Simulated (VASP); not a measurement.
# Si (P6_3/mmc) in VASP: notebook

Runs on Si. Level: LDA. Tasks: relaxation of shape and atoms at fixed volume.

All numbers are computed with VASP 6.6.1; they aren't measurements. Logs are shortened: lines on timing, memory, paths and dates and some standing lists are left out, and cuts for length are marked.

### Step 1. The crystal as given

Symmetry: P6_3/mmc, No. 194, hexagonal system. The conventional cell has a = 3.764 Å, b = 3.764 Å, c = 6.226 Å, α = 90.00°, β = 90.00°, γ = 120.00°. Si (site symmetry 3m) is surrounded by 4 Si at 2.31 to 2.33 Å.

This isn't the form of Si at room conditions, which is diamond.

### Step 2. Relaxation of shape and atoms at fixed volume, LDA

Input file INCAR:

```
SYSTEM = Si
ALGO = Normal ; EDIFF = 1E-6
EDIFFG = -0.01 ; ENCUT = 600
IBRION = 2 ; ISIF = 4
ISMEAR = 0 ; LASPH = .True.
LCHARG = .False. ; LREAL = .False.
LWAVE = .False. ; NELM = 80
NSW = 50 ; PREC = Accurate
SIGMA = 0.02
```

Input file KPOINTS:

```
k-points
0
Gamma
  12 12 6
  0 0 0
```

Input file POSCAR:

```
Si
1.0
    3.7635691123      0.0000000000      0.0000000000
   -1.8817845562      3.2593464601      0.0000000000
    0.0000000000      0.0000000000      6.2255892247
Si
4
Direct
    0.3333333333      0.6666666667      0.0630332895
    0.6666666667      0.3333333333      0.5630332895
    0.3333333333      0.6666666667      0.4369667105
    0.6666666667      0.3333333333      0.9369667105
```

Potentials or basis: VASP PAW LDA potentials, release 64 (Si).

The run is started by

```
$ cat potpaw_LDA.64/Si/POTCAR > POTCAR
$ mpirun -np 1 vasp_std > vasp.out
```

OUTCAR:

```text
SYSTEM = Si
   EDIFF = 1E-6
   EDIFFG = -0.01
   ENCUT = 600
   IBRION = 2
   ISIF = 4
   ISMEAR = 0
   LASPH = .True.
   LREAL = .False.
   NELM = 80
   NSW = 50
   PREC = Accurate

 ion  position               nearest neighbor table
   1  0.333  0.667  0.063-   4 2.31   4 2.31   4 2.31   3 2.33
   2  0.667  0.333  0.563-   3 2.31   3 2.31   3 2.31   4 2.33
   3  0.333  0.667  0.437-   2 2.31   2 2.31   2 2.31   1 2.33
   4  0.667  0.333  0.937-   1 2.31   1 2.31   1 2.31   2 2.33

  LATTYP: Found a hexagonal cell.
 ALAT       =     3.7635691123
 C/A-ratio  =     1.6541716225

  Lattice vectors:

 A1 = (   3.7635691123,   0.0000000000,   0.0000000000)
 A2 = (  -1.8817845562,   3.2593464601,   0.0000000000)
 A3 = (   0.0000000000,   0.0000000000,   6.2255892247)

Analysis of symmetry for initial positions (statically):
=====================================================================
 Subroutine PRICEL returns:
 Original cell was already a primitive cell.

 Routine SETGRP: Setting up the symmetry group for a
 hexagonal supercell.

 Subroutine GETGRP returns: Found 24 space group operations
 (whereof 12 operations were pure point group operations)
 out of a pool of 24 trial point group operations.

The static configuration has the point symmetry D_3d.
 The point group associated with its full space group is D_6h.

Analysis of symmetry for dynamics (positions and initial velocities):
=====================================================================
 Subroutine PRICEL returns:
 Original cell was already a primitive cell.

 Routine SETGRP: Setting up the symmetry group for a
 hexagonal supercell.

 Subroutine GETGRP returns: Found 24 space group operations
 (whereof 12 operations were pure point group operations)
 out of a pool of 24 trial point group operations.

The dynamic configuration has the point symmetry D_3d.
 The point group associated with its full space group is D_6h.

 Subroutine INISYM returns: Found 24 space group operations
 (whereof 12 operations are pure point group operations),
 and found     1 'primitive' translations

----------------------------------------------------------------------------------------

                                     Primitive cell

  volume of cell :      76.3679

  direct lattice vectors                    reciprocal lattice vectors
     3.763569112  0.000000000  0.000000000     0.265705231  0.153404987  0.000000000
    -1.881784556  3.259346460  0.000000000     0.000000000  0.306809973  0.000000000
     0.000000000  0.000000000  6.225589225     0.000000000  0.000000000  0.160627366

  length of vectors
     3.763569112  3.763569112  6.225589225     0.306809973  0.306809973  0.160627366

  position of ions in fractional coordinates (direct lattice)
     0.333333333  0.666666667  0.063033289
     0.666666667  0.333333333  0.563033289
     0.333333333  0.666666667  0.436966711
     0.666666667  0.333333333  0.936966711

  ion indices of the primitive-cell ions
   primitive index   ion index
                 1           1
                 2           2
                 3           3
                 4           4

----------------------------------------------------------------------------------------

 KPOINTS: k-points

Automatic generation of k-mesh.
 Grid dimensions read from file:
 generate k-points for:   12   12    6

 Generating k-lattice:

  Cartesian coordinates                     Fractional coordinates (reciprocal lattice)
     0.022142103  0.012783749  0.000000000     0.083333333  0.000000000  0.000000000
     0.000000000  0.025567498  0.000000000     0.000000000  0.083333333  0.000000000
     0.000000000  0.000000000  0.026771228     0.000000000  0.000000000  0.166666667

[... 70 lines left out ...]
   EFERMI =   0.00;   METHOD = LEGACY
   ISMEAR =     0;   SIGMA  =   0.02  broadening in eV -4-tet -1-fermi 0-gaus
   EFERMI_NEDOS =   21; number of points for ismear=-14 and -15
   IALGO  =     38    algorithm
   IMIX   =      4    mixing-type and parameters
     AMIX     =   0.40;   BMIX     =  1.00
     AMIX_MAG =   1.60;   BMIX_MAG =  1.00
  volume/ion in A,a.u.               =      19.09       128.84
  Fermi-wavevector in a.u.,A,eV,Ry     =   0.972324  1.837427 12.863149  0.945415
  Thomas-Fermi vector in A             =   2.102614
   LORBIT       =      0    0 simple, 1 ext, 2 COOP (PROOUT), +10 PAW based schemes
   GGA     = CA    functional components
   LHFCALC =     F    Hartree Fock is set to
   AEXX    =    0.0000 exact exchange contribution
   IVDW    =     0    specifies the selected vdW correction
   LEPSILON=     F    determine dielectric tensor
   LRPA    =     F    only Hartree local field effects (RPA)
 conjugate gradient relaxation of ions
 non-spin polarized calculation
 Gauss-broadening in eV      SIGMA  =   0.02
  energy-cutoff  :      600.00
  volume of cell :       76.37
 maximum number of plane-waves:      2571
   NGX = 15   NGY = 15   NGZ = 25

--------------------------------------- Ionic step        1  -------------------------------------------

 number of electron      15.9999999 magnetization

 Free energy of the ion-electron system (eV)
  ---------------------------------------------------
  ext. energy  EPLUGINS =         0.00000000
  ---------------------------------------------------
  free energy    TOTEN  =       -23.77711878 eV

  energy without entropy =      -23.77711878  energy(sigma->0) =      -23.77711878

------------------------ aborting loop because EDIFF is reached ----------------------------------------

  FORCE on cell =-STRESS in cart. coord.  units (eV):
  Direction    XX          YY          ZZ          XY          YZ          ZX
  --------------------------------------------------------------------------------------
  -------------------------------------------------------------------------------------
  Total        1.5240401      1.5240401      1.5486359     -0.0000000      0.0000000      0.0000000
  in kB       31.9739355     31.9739355     32.4899484     -0.0000000      0.0000000      0.0000000
  external PRESSURE =      32.1459398 kB  Pullay stress =       0.0000000 kB

 VOLUME and BASIS-vectors are now :
 -----------------------------------------------------------------------------
  energy-cutoff  :      600.00
  volume of cell :       76.37
      direct lattice vectors                 reciprocal lattice vectors
     3.763569112  0.000000000  0.000000000     0.265705231  0.153404987  0.000000000
    -1.881784556  3.259346460  0.000000000     0.000000000  0.306809973  0.000000000
     0.000000000  0.000000000  6.225589225     0.000000000  0.000000000  0.160627366

 POSITION                                       TOTAL-FORCE (eV/Angst)
 -----------------------------------------------------------------------------------
     -0.00000      2.17290      0.39242        -0.000000     -0.000000      0.015230
      1.88178      1.08645      3.50521        -0.000000      0.000000      0.015230
     -0.00000      2.17290      2.72038         0.000000     -0.000000     -0.015230
      1.88178      1.08645      5.83317         0.000000      0.000000     -0.015230
 -----------------------------------------------------------------------------------
    total drift:                               -0.000000      0.000000     -0.000000

  FREE ENERGIE OF THE ION-ELECTRON SYSTEM (eV)
  ---------------------------------------------------
  free  energy   TOTEN  =       -23.7771187789 eV

  energy  without entropy=      -23.7771187789  energy(sigma->0) =      -23.77711878

--------------------------------------- Ionic step        2  -------------------------------------------

 number of electron      15.9999999 magnetization

 Free energy of the ion-electron system (eV)
  ---------------------------------------------------
  ext. energy  EPLUGINS =         0.00000000
  ---------------------------------------------------
  free energy    TOTEN  =       -23.77714552 eV

  energy without entropy =      -23.77714552  energy(sigma->0) =      -23.77714552

 E-fermi :   6.6704     XC(G=0):  -9.7815

 val. band max:        6.5490215130   @ k =   0.0000   0.0000   0.0000
 cond. band min:       6.7493591315   @ k =   0.5000   0.0000   0.0000
 fundamental gap:      0.2003376185
 Fermi energy:         6.6704391762

 k-point     1 :       0.0000    0.0000    0.0000
  band No.  band energies     occupation
      1      -6.0387      2.00000
      2      -3.6194      2.00000
      3      -0.9811      2.00000
      4       4.9558      2.00000
      5       4.9558      2.00000
      6       6.1485      2.00000
      7       6.5490      2.00000
      8       6.5490      2.00000
      9       7.6268      0.00000
     10       8.4739      0.00000
     11       8.4739      0.00000
     12       8.8764      0.00000
[... 331 lines left out ...]
 k-point    24 :       0.3333    0.0000    0.1667
  band No.  band energies     occupation
      1      -4.6471      2.00000
      2      -2.6909      2.00000
      3      -0.6409      2.00000
      4       1.6052      2.00000
      5       1.7627      2.00000
      6       3.6953      2.00000
      7       4.5752      2.00000
      8       5.1289      2.00000
      9       7.1088      0.00000
     10       8.4582      0.00000
     11       9.0303      0.00000
     12      10.0393      0.00000

 [... further k-points ...]
[... 5 lines left out ...]
  --------------------------------------------------------------------------------------
  -------------------------------------------------------------------------------------
  Total        1.5132828      1.5132828      1.5637524     -0.0000000      0.0000000      0.0000000
  in kB       31.7482498     31.7482498     32.8070884     -0.0000000      0.0000000      0.0000000
  external PRESSURE =      32.1011960 kB  Pullay stress =       0.0000000 kB

 VOLUME and BASIS-vectors are now :
 -----------------------------------------------------------------------------
  energy-cutoff  :      600.00
  volume of cell :       76.37
      direct lattice vectors                 reciprocal lattice vectors
     3.763197005 -0.000000000  0.000000000     0.265731504  0.153420155 -0.000000000
    -1.881598503  3.259024206 -0.000000000     0.000000000  0.306840311 -0.000000000
     0.000000000  0.000000000  6.226820465    -0.000000000  0.000000000  0.160595605

 POSITION                                       TOTAL-FORCE (eV/Angst)
 -----------------------------------------------------------------------------------
     -0.00000      2.17268      0.39323         0.000000     -0.000000     -0.001985
      1.88160      1.08634      3.50664        -0.000000     -0.000000     -0.001985
     -0.00000      2.17268      2.72018        -0.000000      0.000000      0.001985
      1.88160      1.08634      5.83359        -0.000000      0.000000      0.001985
 -----------------------------------------------------------------------------------
    total drift:                               -0.000000      0.000000     -0.000000

  FREE ENERGIE OF THE ION-ELECTRON SYSTEM (eV)
  ---------------------------------------------------
  free  energy   TOTEN  =       -23.7771455234 eV

  energy  without entropy=      -23.7771455234  energy(sigma->0) =      -23.77714552

 reached required accuracy - stopping structural energy minimisation
```

It took 29 s on 1 thread of AMD EPYC 9R45 (Zen 5), shared host; peak memory 0.17 GiB.

Results:

```yaml
Free_energy: -23.7771 eV
Energy_gained_by_relaxing: 0.0 meV/atom
Ionic_steps: 2
Pressure_after_relaxing: 3.2 GPa
Band_gap_on_the_k_mesh: 0.20 eV, indirect (least direct gap 1.08 eV)
```

Stress tensor (GPa, compression positive):
```
3.17 0.00 0.00
0.00 3.17 0.00
0.00 0.00 3.28
```

Final structure:
```
Si
1.0
     3.76320    0.00000    0.00000
    -1.88160    3.25902    0.00000
     0.00000    0.00000    6.22682
Si
4
Direct
  0.33333 0.66667 0.06315
  0.66667 0.33333 0.56315
  0.33333 0.66667 0.43685
  0.66667 0.33333 0.93685
```

Levels at points of the mesh, in eV from the valence-band top:
| k point | band 5 | band 6 | band 7 | band 8 | band 9 | band 10 | band 11 | band 12 |
| --- | --- | --- | --- | --- | --- | --- | --- | --- |
| (0.00, 0.00, 0.00) | -1.59 | -0.40 | 0.00 | 0.00 | 1.08 | 1.92 | 1.92 | 2.33 |
| (0.50, 0.00, 0.00) | -4.94 | -3.23 | -3.22 | -1.51 | 0.20 | 2.32 | 2.82 | 3.01 |
| (0.00, 0.00, 0.50) | -0.98 | -0.98 | -0.98 | -0.98 | 1.86 | 1.86 | 2.93 | 2.93 |
| (0.50, 0.00, 0.50) | -2.58 | -2.58 | -2.55 | -2.55 | 0.79 | 0.79 | 1.48 | 1.48 |

A k mesh can miss the band edges.

### Step 3. Relaxation of shape and atoms at fixed volume, LDA

This run uses another cell than the first one, of 20.27 Å³/atom, 1.062 times its volume.

Input file INCAR:

```
PREC = Accurate
ENCUT = 600
EDIFF = 1E-6
ISMEAR = 0
SIGMA = 0.02
LREAL = F
LASPH = T
NELM = 100
ALGO = Normal
ISIF = 4
LWAVE = F
LCHARG = F
GGA = CA
IBRION = 2
NSW = 50
EDIFFG = -0.01
```

Input file KPOINTS:

```
Automatic mesh
0
Gamma
  12 12 6
```

Input file POSCAR:

```
Si
1.0
    3.8396213017      0.0000000000      0.0000000000
   -1.9198106509      3.3252095882      0.0000000000
    0.0000000000      0.0000000000      6.3513925984
Si
4
Direct
    0.3333333333      0.6666666667      0.0630332895
    0.6666666667      0.3333333333      0.5630332895
    0.3333333333      0.6666666667      0.4369667105
    0.6666666667      0.3333333333      0.9369667105
```

Potentials or basis: VASP PAW LDA potentials, release 64 (Si).

The run is started by

```
$ cat potpaw_LDA.64/Si/POTCAR > POTCAR
$ mpirun -np 1 vasp_std > vasp.out
```

Run time: 35 s. Hardware: 1 thread of AMD EPYC 9R45 (Zen 5), shared host; peak memory 0.19 GiB.

Results (log left out):

```yaml
Free_energy: -23.7814 eV
Energy_gained_by_relaxing: 0.0 meV/atom
Ionic_steps: 2
Pressure_after_relaxing: -2.6 GPa
Band_gap_on_the_k_mesh: 0.33 eV, indirect (least direct gap 0.92 eV)
```

Final structure:
```xyz
4
Lattice="3.8399 0.0000 0.0000 -1.9199 3.3254 0.0000 0.0000 0.0000 6.3506" Properties=species:S:1:pos:R:3 pbc="T T T"
Si    0.0000    2.2169    0.3997
Si    1.9199    1.1085    3.5750
Si    0.0000    2.2169    2.7756
Si    1.9199    1.1085    5.9508
```

Levels at points of the mesh, in eV from the valence-band top:
| k point | band 6 | band 7 | band 8 | band 9 | band 10 | band 11 |
| --- | --- | --- | --- | --- | --- | --- |
| (0.00, 0.00, 0.00) | -0.34 | 0.00 | 0.00 | 0.92 | 1.97 | 1.97 |
| (0.50, 0.00, 0.00) | -3.03 | -2.98 | -1.43 | 0.33 | 2.25 | 2.91 |
| (0.00, 0.00, 0.50) | -0.91 | -0.91 | -0.91 | 1.70 | 1.70 | 2.94 |
| (0.50, 0.00, 0.50) | -2.44 | -2.40 | -2.40 | 0.81 | 0.81 | 1.61 |
